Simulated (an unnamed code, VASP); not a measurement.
# Fe (bcc) in two plane-wave programs, part 2 of 2

One calculation is typed for both programs; each brings its own data sets. How far apart do they land? The cell is taken from a series of runs on this material, whose earlier steps may have relaxed, scaled, displaced or heated it; both programs get it as it stands.

VASP 6.6.1 and the unnamed code.

So far. Step 2 (unnamed code: single point, PBE0): The run ends at a pressure of 21.72 GPa.

## 3. VASP: single point, PBE0

Level of this step: PBE0, spin-polarised from a ferromagnetic start (one magnetic atom a cell); plane waves and PAW (Fe) (VASP).

The same cell, functional, mesh and smearing now go to VASP, with its own data sets.

Lines of VASP's logs that name or quote its potential files are left out.

The run reads the wave functions of an earlier VASP run, which isn't shown here.

File INCAR:

```
SYSTEM = Fe
PREC = Accurate
ENCUT = 400
EDIFF = 1E-06
NELM = 100
ISMEAR = -1
SIGMA = 0.05
LREAL = .FALSE.
ALGO = Normal
LHFCALC = .TRUE.
AEXX = 0.25
GGA = PE
LASPH = .TRUE.
NBANDS = 12
ISPIN = 2
MAGMOM = 2.84
LMAXMIX = 4
PRECFOCK = Fast
LORBIT = 11
LWAVE = .FALSE.
LCHARG = .FALSE.
KPAR = 16
ISIF = 2
```

File POSCAR:

```
Fe
1.0
   -1.3937966523      1.3937966523      1.3937966523
    1.3937966523     -1.3937966523      1.3937966523
    1.3937966523      1.3937966523     -1.3937966523
Fe
1
Direct
    0.0000000000      0.0000000000      0.0000000000
```

File KPOINTS:

```
Automatic mesh
0
Gamma
11 11 11
0 0 0
```

PAW data sets: Fe (PBE family, release 64).

The run is started by

```sh
$ mpirun -np 16 vasp_std
```

Numbers of over 12 decimals in the logs are rounded to 6 here.

The program printed:

```text
[banner, memory and clock lines left out]
running   16 mpi-ranks, on    1 nodes
 distrk:  each k-point on    1 cores,   16 groups
 distr:  one band on    1 cores,    1 groups

 POSCAR found type information on POSCAR Fe
 POSCAR found :  1 types and       1 ions
|                                                                             |
|           W    W    AA    RRRRR   N    N  II  N    N   GGGG   !!!           |
|           W    W   A  A   R    R  NN   N  II  NN   N  G    G  !!!           |
|           W    W  A    A  R    R  N N  N  II  N N  N  G       !!!           |
|           W WW W  AAAAAA  RRRRR   N  N N  II  N  N N  G  GGG   !            |
|           WW  WW  A    A  R   R   N   NN  II  N   NN  G    G                |
|           W    W  A    A  R    R  N    N  II  N    N   GGGG   !!!           |
|                                                                             |
|     For optimal performance we recommend to set                             |
|       NCORE = 2 up to number-of-cores-per-socket                            |
|     NCORE specifies how many cores store one orbital (NPAR=cpu/NCORE).      |
|     This setting can greatly improve the performance of VASP for DFT.       |
|     The default, NCORE=1 might be grossly inefficient on modern             |
|     multi-core architectures or massively parallel machines. Do your        |
|     Unfortunately you need to use the default for GW and RPA                |
|     calculations (for HF NCORE is supported but not extensively tested      |
|     yet).                                                                   |
|                                                                             |

 LDA part: xc-table for (Slater+PW92), standard interpolation
 found WAVECAR, reading the header
 POSCAR, INCAR and KPOINTS ok, starting setup
 FFT: planning ... GRIDC
 FFT: planning ... GRID_SOFT
 FFT: planning ... GRID
 reading WAVECAR
 the WAVECAR file was read successfully
 initial charge from wavefunction
 entering main loop
       N       E                     dE             d eps       ncg     rms          rms(c)
DAV:   1    -0.121100939482E+02   -0.12110E+02   -0.11836E+00  2888   0.109E+01    0.326E+00
DAV:   2    -0.123425459153E+02   -0.23245E+00   -0.36032E-01  3432   0.632E+00    0.264E+00
DAV:   3    -0.124356519990E+02   -0.93106E-01   -0.11999E-01  3580   0.356E+00    0.217E+00
DAV:   4    -0.124530157416E+02   -0.17364E-01   -0.23542E-02  3676   0.139E+00    0.151E+00
DAV:   5    -0.124600170077E+02   -0.70013E-02   -0.64130E-03  3604   0.796E-01    0.102E+00
DAV:   6    -0.124635952878E+02   -0.35783E-02   -0.20267E-03  3756   0.401E-01    0.678E-01
DAV:   7    -0.124647763933E+02   -0.11811E-02   -0.74116E-04  3724   0.203E-01    0.432E-01
DAV:   8    -0.124649826346E+02   -0.20624E-03   -0.24853E-04  3720   0.950E-02    0.268E-01
DAV:   9    -0.124650078518E+02   -0.25217E-04   -0.69812E-05  2888   0.551E-02    0.165E-01
DAV:  10    -0.124650102829E+02   -0.24312E-05   -0.15046E-05  1796   0.236E-02    0.100E-01
DAV:  11    -0.124650104106E+02   -0.12767E-06   -0.34156E-06  1436   0.138E-02
   1 F= -.12465010E+02 E0= -.12464642E+02  d E =-.736704E-03  mag=     2.6082
```

From OUTCAR (step 3):

```text
ion  position               nearest neighbor table
   1  0.000  0.000  0.000-

  LATTYP: Found a body centered cubic cell.
 ALAT       =     2.7875933046

 Subroutine GETGRP returns: Found 48 space group operations
 (whereof 48 operations were pure point group operations)

The static configuration has the point symmetry O_h .

 Found     56 irreducible k-points:

   k-points           NKPTS =     56   k-points in BZ     NKDIM =   1331   number of bands    NBANDS=     12

   dimension x,y,z NGX =    16 NGY =   16 NGZ =   16
   dimension x,y,z NGXF=    32 NGYF=   32 NGZF=   32

   ENCUT  =  400.0 eV  29.40 Ry    5.42 a.u.   3.94  3.94  3.94*2*pi/ulx,y,z

   NELECT =       8.0000    total number of electrons

 k-points in reciprocal lattice and weights: Automatic mesh
   0.00000000  0.00000000  0.00000000       0.001
   0.09090909  0.00000000  0.00000000       0.009
   0.18181818  0.00000000  0.00000000       0.009
   0.27272727  0.00000000  0.00000000       0.009
   0.36363636  0.00000000  0.00000000       0.009
   0.45454545  0.00000000  0.00000000       0.009
   0.09090909  0.09090909  0.00000000       0.018
   0.18181818  0.09090909  0.00000000       0.036
   0.27272727  0.09090909  0.00000000       0.036
[...]
-0.45454545 -0.45454545  0.36363636       0.006
  -0.45454545  0.45454545  0.45454545       0.005

  exchange ACFDT corr.  =         0.00000000  see jH, gK, PRB 81, 115126

 average (electrostatic) potential at core
       1 -36.5888

 E-fermi :   6.2420

 spin component 1
 k-point     1 :       0.0000    0.0000    0.0000
  band No.  band energies     occupation
    ...
      2       1.1247      1.00000
      3       1.1247      1.00000
      4       1.1247      1.00000
      5       2.4916      1.00000
      6       2.4916      1.00000
      7      33.6171      0.00000
      8      33.6171      0.00000
      9      33.6171      0.00000
     10      39.1804      0.00000
     11      39.1804      0.00000
    ...

 k-point     2 :       0.0909    0.0000    0.0000
  band No.  band energies     occupation
    ...
      2       1.0277      1.00000
      3       1.1284      1.00000
      4       1.3360      1.00000
      5       2.4039      1.00000
      6       2.5055      1.00000
      7      31.5859      0.00000
      8      33.0923      0.00000
      9      33.4251      0.00000
     10      38.3472      0.00000
     11      38.7370      0.00000
    ...

 k-point     3 :       0.1818    0.0000    0.0000
  band No.  band energies     occupation
    ...
      2       0.7728      1.00000
      3       1.1566      1.00000
      4       1.9281      1.00000
      5       2.2899      1.00000
      6       2.5491      1.00000
      7      27.5573      0.00000
      8      31.3720      0.00000
      9      33.0342      0.00000
     10      35.5010      0.00000
     11      37.4164      0.00000
    ...

 k-point     4 :       0.2727    0.0000    0.0000
  band No.  band energies     occupation
    ...
      2       0.4502      1.00000
      3       1.7872      1.00000
      4       2.3569      1.00000
      5       2.6244      1.00000
      6       2.7742      1.00000
      7      23.0762      0.00000
      8      29.3434      0.00000
      9      32.6554      0.00000
     10      32.6792      0.00000
     11      36.6552      0.00000
    ...

 k-point     5 :       0.3636    0.0000    0.0000
  band No.  band energies     occupation
    ...
      2       0.1642      1.00000
      3       2.4569      1.00000
      4       2.7172      1.00000
      5       3.6478      1.00000
      6       4.0514      1.00000
      7      18.7972      0.00000
      8      27.7546      0.00000
      9      30.4655      0.00000
     10      32.4413      0.00000
     11      36.4859      0.00000
    ...

 k-point     6 :       0.4545    0.0000    0.0000
  band No.  band energies     occupation
      1      -1.2897      1.00000
      2      -0.0011      1.00000
      3       2.5702      1.00000
      4       2.7861      1.00000
      5       4.2058      1.00000
      6       6.9538      0.00000
      7      15.5163      0.00000
      8      26.9004      0.00000
      9      29.2485      0.00000
     10      32.3262      0.00000
    ...

  Total        1.4352993      1.4352993      1.4352993     -0.0000000      0.0000000     -0.0000000
  in kB      212.3219056    212.3219056    212.3219056     -0.0000000      0.0000000     -0.0000000
  external PRESSURE =     212.3219056 kB  Pullay stress =       0.0000000 kB

  energy-cutoff  :      400.00
  volume of cell :       10.83
      direct lattice vectors                 reciprocal lattice vectors
    -1.393796652  1.393796652  1.393796652     0.000000000  0.358732387  0.358732387
     1.393796652 -1.393796652  1.393796652     0.358732387  0.000000000  0.358732387
     1.393796652  1.393796652 -1.393796652     0.358732387  0.358732387  0.000000000

 POSITION                                       TOTAL-FORCE (eV/Angst)
 -----------------------------------------------------------------------------------
      0.00000      0.00000      0.00000        -0.000000     -0.000000     -0.000000
 -----------------------------------------------------------------------------------
    total drift:                                0.000000      0.000000     -0.000000

  FREE ENERGIE OF THE ION-ELECTRON SYSTEM (eV)
  ---------------------------------------------------
  free  energy   TOTEN  =       -12.4650104106 eV

  energy  without entropy=      -12.4642737068  energy(sigma->0) =      -12.46464206

 total charge
# of ion       s       p       d       tot
------------------------------------------
    1        0.517   0.609   6.290   7.415

 magnetization (x)
# of ion       s       p       d       tot
------------------------------------------
    1       -0.049  -0.191   2.879   2.640

[... 6 further parts left out ...]
```

The cell holds one magnetic atom, so no antiferromagnetic order fits into it. The k-mesh is coarse for a metal.

## 4. Comparison

Known differences besides the potentials themselves: exact exchange at q = 0 is treated differently, which shows on coarse meshes; VASP keeps PBE cores, the unnamed code makes them for the functional; the data sets hold 16 valence electrons in the unnamed code (on its PAW soft_1 files) and 8 in VASP; the cutoff is 420 eV in the unnamed code and 400 eV in VASP; VASP takes a coarser grid for exact exchange (PRECFOCK = Fast); site moments are counted in spheres of each program's own size. Total energies have different zeros and are not compared.

Compared:

```tsv
quantity	unnamed code	VASP	difference
pressure (GPa)	21.72	21.23	+0.49
total moment (μB)	2.61	2.61	0.00
moment on Fe1 (μB)	2.84	2.64	+0.20
```

## 5. Summary of results

```
difference in total moment (single point, PBE0) : 3.7e-4 μB
```

**Reading.** The difference in total moment is 3.7e-4 μB (single point, PBE0). The data sets hold unlike numbers of valence electrons (16 in the unnamed code and 8 in VASP), so part of the differences may come from the potentials. Such differences can come from data sets, numerical settings and the points named under the comparisons, not from the functional's error against experiment.

[Lines on the potential files, build, host, timing and source positions are cut from VASP's logs without a mark.]

[Logs are printed without paths, hosts, clocks, repeated set-up lines and the standing remarks that a program may print on its own settings, such as how far it seeks lower states.]

[Hosts, paths, dates, database ids (printed as entryN), source tags and the programs' standing remarks are cut or masked in the printed files.]

[VASP runs that did not converge can be left out without a line of their own.]
